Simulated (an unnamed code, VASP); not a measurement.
**AgBr (Bromargyrite): VASP beside the unnamed code**

Wanted: the spread between two codes on one cell, functional and k mesh. The cell is taken from a series of VASP runs on this material, whose earlier steps may have relaxed, scaled or displaced it; both programs get it as it stands.

Method: plane waves, with VASP 6.6.1 beside it; band structure at PBE0, in the unnamed code.

### 1. Set-up

Symmetry: Fm-3m, No. 225, cubic system. Conventional cell: a = 5.774 Å, b = 5.774 Å, c = 5.774 Å, α = 90.00°, β = 90.00°, γ = 90.00°. Nearest to Ag lie 6 Br at 2.89 Å. Nearest to Br lie 6 Ag at 2.89 Å. Farther neighbours and most contacts between anions are not listed.

### 2. The unnamed code: band structure, PBE0

The unnamed code runs on its default PAW (the set named soft_2) files.

Levels along a path test the potential and the projectors away from the mesh points.

The input, input.yaml:

```yaml
crystal:
  lattice:
    - [0.0, 2.88725, 2.88725]
    - [2.88725, 0.0, 2.88725]
    - [2.88725, 2.88725, 0.0]
  atoms:
    - { symbol: Ag, position: [0.0, 0.0, 0.0] }
    - { symbol: Br, position: [0.5, 0.5, 0.5] }
hamiltonian:
  xc: pbe0
  pseudopotentials: { kind: paw }
kpoints:
  mp_grid: { grid: [4, 4, 4] }
  band_path:
    path:
      - [0.0, 0.0, 0.0]
      - [0.5, 0.0, 0.5]
      - [0.5, 0.22222, 0.72222]
      - [0.40278, 0.34722, 0.75]
      - [0.125, 0.125, 0.25]
      - [0.27778, 0.27778, 0.27778]
      - [0.5, 0.5, 0.5]
      - [0.55556, 0.38889, 0.55556]
      - [0.58333, 0.25, 0.66667]
      - [0.5, 0.30556, 0.69444]
      - [0.48611, 0.48611, 0.52778]
      - [0.625, 0.25, 0.625]
      - [0.5, 0.0, 0.5]
    npoints: 1
scf:
  occupations: { method: gaussian, width: 0.03 }
  n_extra_bands: 7
output:
  forces: true
  stress: true
  eigenvalues: true
```

The run is started by

```sh
$ dft run input.yaml --threads 4 --pin off --max-ram 9216MiB --backend cpu --events-out ev --progress --plain --runs-dir out
```

Numbers of over 12 decimals in the logs are rounded to 6 here.

Output:

```text
Warning: output.stress: scf.convergence.dr2_threshold = 1e-7 eV (the SCF's general default) is looser than the 2e-10 eV advised for a printed stress (1e-10 eV for each atom of the cell: 2). What an SCF threshold leaves in a stress goes as its square root, and in the free energy as the threshold itself, and one threshold admits the most on a small cell: [figures from the program's tests cut] Set scf.convergence.dr2_threshold to 2e-10 eV or tighter. The threshold is an SCF's pass mark: one that does not reach it within its budget of iterations ends unconverged, or closes short of it on a stop that the run arms, and scf.convergence.dr2_threshold's page says what that costs each kind of run
Warning: output.stress: scf.exx.energy_threshold = 1e-6 eV is looser than the 2e-8 eV advised for a stress under a hybrid functional (1e-8 eV for each atom of the cell: 2). Every SCF of the exchange loop can meet its threshold on dr2 while the loop round them stops early: no threshold on dr2 bounds what that leaves in the stress. Set scf.exx.energy_threshold to 2e-8 eV or tighter. The threshold is the loop's pass mark: a loop that does not reach it within its budget of cycles ends unconverged, and scf.exx.energy_threshold's page has the law
scf.n_extra_bands = 7 over 13 filled bands (N_el = 26.0): the run solves 20 bands
Engine: dft, aarch64-unknown-linux-gnu
Pseudopotentials: kind: paw
Pseudopotential: Ag, paw, valence charge 19, recommended cutoff 420 eV (normal), Ag.paw
Pseudopotential: Br, paw, valence charge 7, recommended cutoff 420 eV (normal), Br.paw
Functional definition: PBE0
  parameter a = 0.25
  parameter kappa = 0.804
  parameter beta = 0.066725
  exchange = (1 - a)*pbe_x(kappa = kappa, mu = beta*pi^2/3) + a*exact_x
  correlation = pbe_c(beta = beta)
Crystal: 2 atoms, lattice volume = 48.137 Å³
Basis set: ecut = 420 eV, 941 PW (Γ), exchange–correlation on 60×60×60 points (8 copies of the dense FFT grid, shifted against one another)
Bands: 20, of which v1, the nominal top of the filled ones, is band 13 counted from 1 (12 counted from 0)
Symmetry: 48 space group operations
Space group: Fm-3m (ITA 225), of the structure as read, at distance tolerance 3.6e-5 Å
k-points: 8 of 64
Non-local potential: Ag, projectors of the file, l = 0: 3, l = 1: 2, l = 2: 2, l = 3: 1
Non-local potential: Br, projectors of the file, l = 0: 2, l = 1: 2, l = 2: 2
PAW form: soft (Blöchl's): semilocal exchange-correlation on the pseudo side does not see the compensation charge
PAW frozen core: Ag, regenerated for the run's functional, and the local potential with it (the file was generated under x = pbe(κ = 0.804, μ = 0.219515), c = pbe(β = 0.066725))
PAW frozen core: Br, regenerated for the run's functional, and the local potential with it (the file was generated under x = pbe(κ = 0.804, μ = 0.219515), c = pbe(β = 0.066725))
PAW one-centre angular grid: Ag, 590 points (default); XC on 64 Gauss nodes
PAW one-centre angular grid: Br, 110 points (default); XC on 64 Gauss nodes
Initial density: superposition of atomic densities (neutral atoms: chi_scale 0, normalization atom), corrected by the library's trained network
Initial wavefunctions: pseudopotential atomic-orbital guess
Functional: x = pbe(κ = 0.804, μ = 0.219515), c = pbe(β = 0.066725), warm-up for x = 0.75 pbe(κ = 0.804, μ = 0.219515) + 0.25 exact, c = pbe(β = 0.066725)
SCF iter   1: F=—  HF=-10374.332635 eV  |F-HF|=—  |Δ(HF+E_count)|=         —  Δρ=1.38e-3  dr2=6.85e-4  ethr=1.77e-3  ⟨swp⟩=10.0  Hψ=760  notcnv=0
preconditioner: auto → none  [insulator: Δε(μ)=0.655 eV  Ē_g=13.212 eV  σ=0.030 eV  W_gap=1.00  n_scr=14 (ndim 8)  ℏωp=22.7 eV  f_vac=0.025  D(μ)=0.00/eV (n_scr^D=0)]
iter 2 solved again at ethr=2.38e-7 eV; its pass at ethr=2.63e-6 eV (dr2=6.19e-5 eV) is discarded
SCF iter   2: F=—  HF=-10374.332773 eV  |F-HF|=—  |Δ(HF+E_count)|=   1.38e-4  Δρ=4.04e-4  dr2=6.19e-5  ethr=2.38e-7  ⟨swp⟩=2.2  Hψ=703  notcnv=0  defer=1
SCF iter   3: F=-10374.332782 eV  HF=-10374.332777 eV  |F-HF|=4.43e-6  |Δ(HF+E_count)|=   4.33e-6  Δρ=1.89e-4  dr2=1.05e-5  ethr=2.38e-7  ⟨swp⟩=3.0  Hψ=313  notcnv=0
SCF 1 stopped early in 3 iterations: F = -10374.332782 eV  dr2 = 1.05e-5
  greatest PAW one-centre occupation: 1.000 electrons in one spin orbital (limit 2), on the Ag atom at site 0 (counted from 0), in its partial waves of l = 0
Initial density: handed on by an earlier stage of this run
Initial wavefunctions: those handed on with the density
Functional: x = 0.75 pbe(κ = 0.804, μ = 0.219515) + 0.25 exact, c = pbe(β = 0.066725)
Frozen-core exchange: fock
SCF iter   1: F=—  HF=-10379.023100 eV  |F-HF|=—  |Δ(HF+E_count)|=         —  Δρ=8.29e-3  dr2=3.29e-2  ethr=4.03e-7  ⟨swp⟩=6.0  Hψ=754  notcnv=0
preconditioner: auto → none  [insulator: Δε(μ)=2.686 eV  Ē_g=16.016 eV  σ=0.030 eV  W_gap=1.00  n_scr=14 (ndim 8)  ℏωp=22.7 eV  f_vac=0.025  D(μ)=0.00/eV (n_scr^D=0)]
SCF iter   2: F=—  HF=-10379.014468 eV  |F-HF|=—  |Δ(HF+E_count)|=   8.63e-3  Δρ=3.39e-3  dr2=4.94e-3  ethr=4.03e-7  ⟨swp⟩=5.0  Hψ=517  notcnv=0
SCF iter   3: F=—  HF=-10379.025869 eV  |F-HF|=—  |Δ(HF+E_count)|=   1.14e-2  Δρ=2.17e-3  dr2=1.93e-3  ethr=4.03e-7  ⟨swp⟩=4.4  Hψ=467  notcnv=0
SCF iter   4: F=—  HF=-10379.025430 eV  |F-HF|=—  |Δ(HF+E_count)|=   4.39e-4  Δρ=7.64e-4  dr2=2.22e-4  ethr=4.03e-7  ⟨swp⟩=3.1  Hψ=366  notcnv=0
SCF iter   5: F=—  HF=-10379.025810 eV  |F-HF|=—  |Δ(HF+E_count)|=   3.80e-4  Δρ=4.18e-4  dr2=8.13e-5  ethr=4.03e-7  ⟨swp⟩=3.2  Hψ=331  notcnv=0
SCF iter   6: F=-10379.025788 eV  HF=-10379.025788 eV  |F-HF|=1.10e-7  |Δ(HF+E_count)|=   2.17e-5  Δρ=3.32e-5  dr2=1.38e-6  ethr=2.86e-7  ⟨swp⟩=3.0  Hψ=315  notcnv=0
SCF 2 stopped early in 6 iterations: F = -10379.025788 eV  dr2 = 1.38e-6
  greatest PAW one-centre occupation: 1.001 electrons in one spin orbital (limit 2), on the Ag atom at site 0 (counted from 0), in its partial waves of l = 1
hybrid outer 1: dexx = +1.449e-2 eV, tail = 2.69e-5 eV
Frozen-core exchange: fock
SCF iter   1: F=—  HF=-10379.026186 eV  |F-HF|=—  |Δ(HF+E_count)|=         —  Δρ=6.56e-5  dr2=7.86e-7  ethr=5.18e-7  ⟨swp⟩=4.8  Hψ=455  notcnv=0
preconditioner: auto → none  [insulator: Δε(μ)=2.717 eV  Ē_g=15.932 eV  σ=0.030 eV  W_gap=1.00  n_scr=14 (ndim 8)  ℏωp=22.7 eV  f_vac=0.028  D(μ)=0.00/eV (n_scr^D=0)]
SCF iter   2: F=—  HF=-10379.026186 eV  |F-HF|=—  |Δ(HF+E_count)|=   1.46e-7  Δρ=1.65e-5  dr2=9.82e-8  ethr=2.78e-9  ⟨swp⟩=3.0  Hψ=321  notcnv=0
SCF iter   3: F=—  HF=-10379.026186 eV  |F-HF|=—  |Δ(HF+E_count)|=   3.05e-7  Δρ=5.29e-6  dr2=2.05e-8  ethr=1.70e-10  ⟨swp⟩=3.5  Hψ=351  notcnv=0  defer=1
SCF iter   4: F=-10379.026186 eV  HF=-10379.026186 eV  |F-HF|=3.46e-10  |Δ(HF+E_count)|=   5.74e-9  Δρ=1.29e-6  dr2=2.06e-9  ethr=6.02e-11  ⟨swp⟩=3.0  Hψ=345  notcnv=0
SCF 3 converged in 4 iterations: F = -10379.026186 eV  dr2 = 2.06e-9
  Residual-converged pass: ⟨swp⟩=3.0  Hψ=289  notcnv=0  max |occ|·‖R‖ = 2.3e-6 eV (tolerance 2.4e-6 eV)  dr2=2.08e-9  dr2_onsite=7.80e-11  max |Δocc| = 0.0e0
hybrid outer 2: dexx = +6.466e-7 eV, tail = 2.55e-8 eV, Δε = 1.55e-3 eV (about 4.59e-5 eV left of the loop's levels)
NSCF: frozen V_eff on 13 k-points
hybrid SCF converged: 2 outer / 10 inner (+3 warm-up), last move |dexx| = 6.47e-7 eV, tail = 2.55e-8 eV
Stability not checked: this state was not tested for a lower state beside it, because the functional holds exact exchange (a hybrid, or Hartree-Fock), whose exchange loop this test does not read (fock_operator; see scf.lower_state_search)
Free energy (F): -10379.026186 eV
Frozen-core exchange: fock
Harris-Foulkes:  -10379.026186 eV  (|F-HF|=3.46e-10)
Internal energy: -10379.026186 eV  (E = F + TS)
E sigma→0 (E₀):  -10379.026186 eV
Fermi energy:    7.988921 eV
--- Per-component energies (eV) ---
  E_band       = -435.404186
  E_kinetic    = 662.653877
  E_local      = -3357.643324  (includes V_loc(G=0)·N_el)
  E_nonlocal   = 155.127116
  E_hartree    = 1472.187115
  E_xc         = -343.287577
  E_vxc        = -258.939607  (∫ρ·V_xc dr)
  E_exx        = -104.351050  (= α·E_x^exact, valence–valence)
  E_paw        = -6157.581200  (= ΣΔE_a)
  E_vpaw       = -372.274584  (= ΣTr[D̂ρ^β])
  E_aug_tail   = 0.000312  (compensation charges beyond the density's cutoff)
  E_ewald      = -2705.201259
  E_core_change = -0.930198  (= ΣΔE_core)
  E_smearing   = -0.000000  (= −TS)
  E_closure    = 0.000001  (closes the sum)
  Σ components = -10379.026186   (vs F -10379.026186, Δ=0.00e0)
--- Forces (eV/Å), atoms counted from 1 ---
  atom   1  Ag    -0.00000000    -0.00000000     0.00000000
  atom   2  Br     0.00000000    -0.00000000     0.00000000
  max |Σ_I F_I| component: 1.51e-30 eV/Å
--- Stress (GPa, compression-positive) ---
        1.298283      -0.000000      -0.000000
        0.000000       1.298283      -0.000000
       -0.000000       0.000000       1.298283
  P = ⅓ Tr σ = 1.2983 GPa (12.983 kbar)
--- Band table (eV; the first three rows and the last of 8) ---
  k-point 0: bands = [... 9 lower, 3.3143, 4.8616, 4.8616, 4.8616, 9.3474, 18.7000, 18.7000, 18.7000, ... 3 higher]
  k-point 1: bands = [... 9 lower, 3.4550, 4.0482, 5.8791, 5.8791, 11.5542, 15.9768, 17.0903, 17.0903, ... 3 higher]
  k-point 2: bands = [... 9 lower, 3.6053, 4.0994, 6.6298, 6.6298, 12.3476, 15.5855, 15.5855, 15.6952, ... 3 higher]
  k-point 7: bands = [... 9 lower, 3.7061, 4.0105, 4.0105, 5.0352, 12.5974, 16.0176, 16.3979, 16.3979, ... 3 higher]
```

It took 16 s on 4 threads of Arm Neoverse V1, shared host; peak memory 0.65 GiB.

(Continued in part 2 of 2.)

[Lines on the potential files, build, host, timing and source positions are cut from VASP's logs without a mark.]

[Logs are printed without paths, hosts, clocks, repeated set-up lines and the standing remarks that a program may print on its own settings, such as how far it seeks lower states.]

[Hosts, paths, dates, database ids (printed as entryN), source tags and the programs' standing remarks are cut or masked in the printed files.]
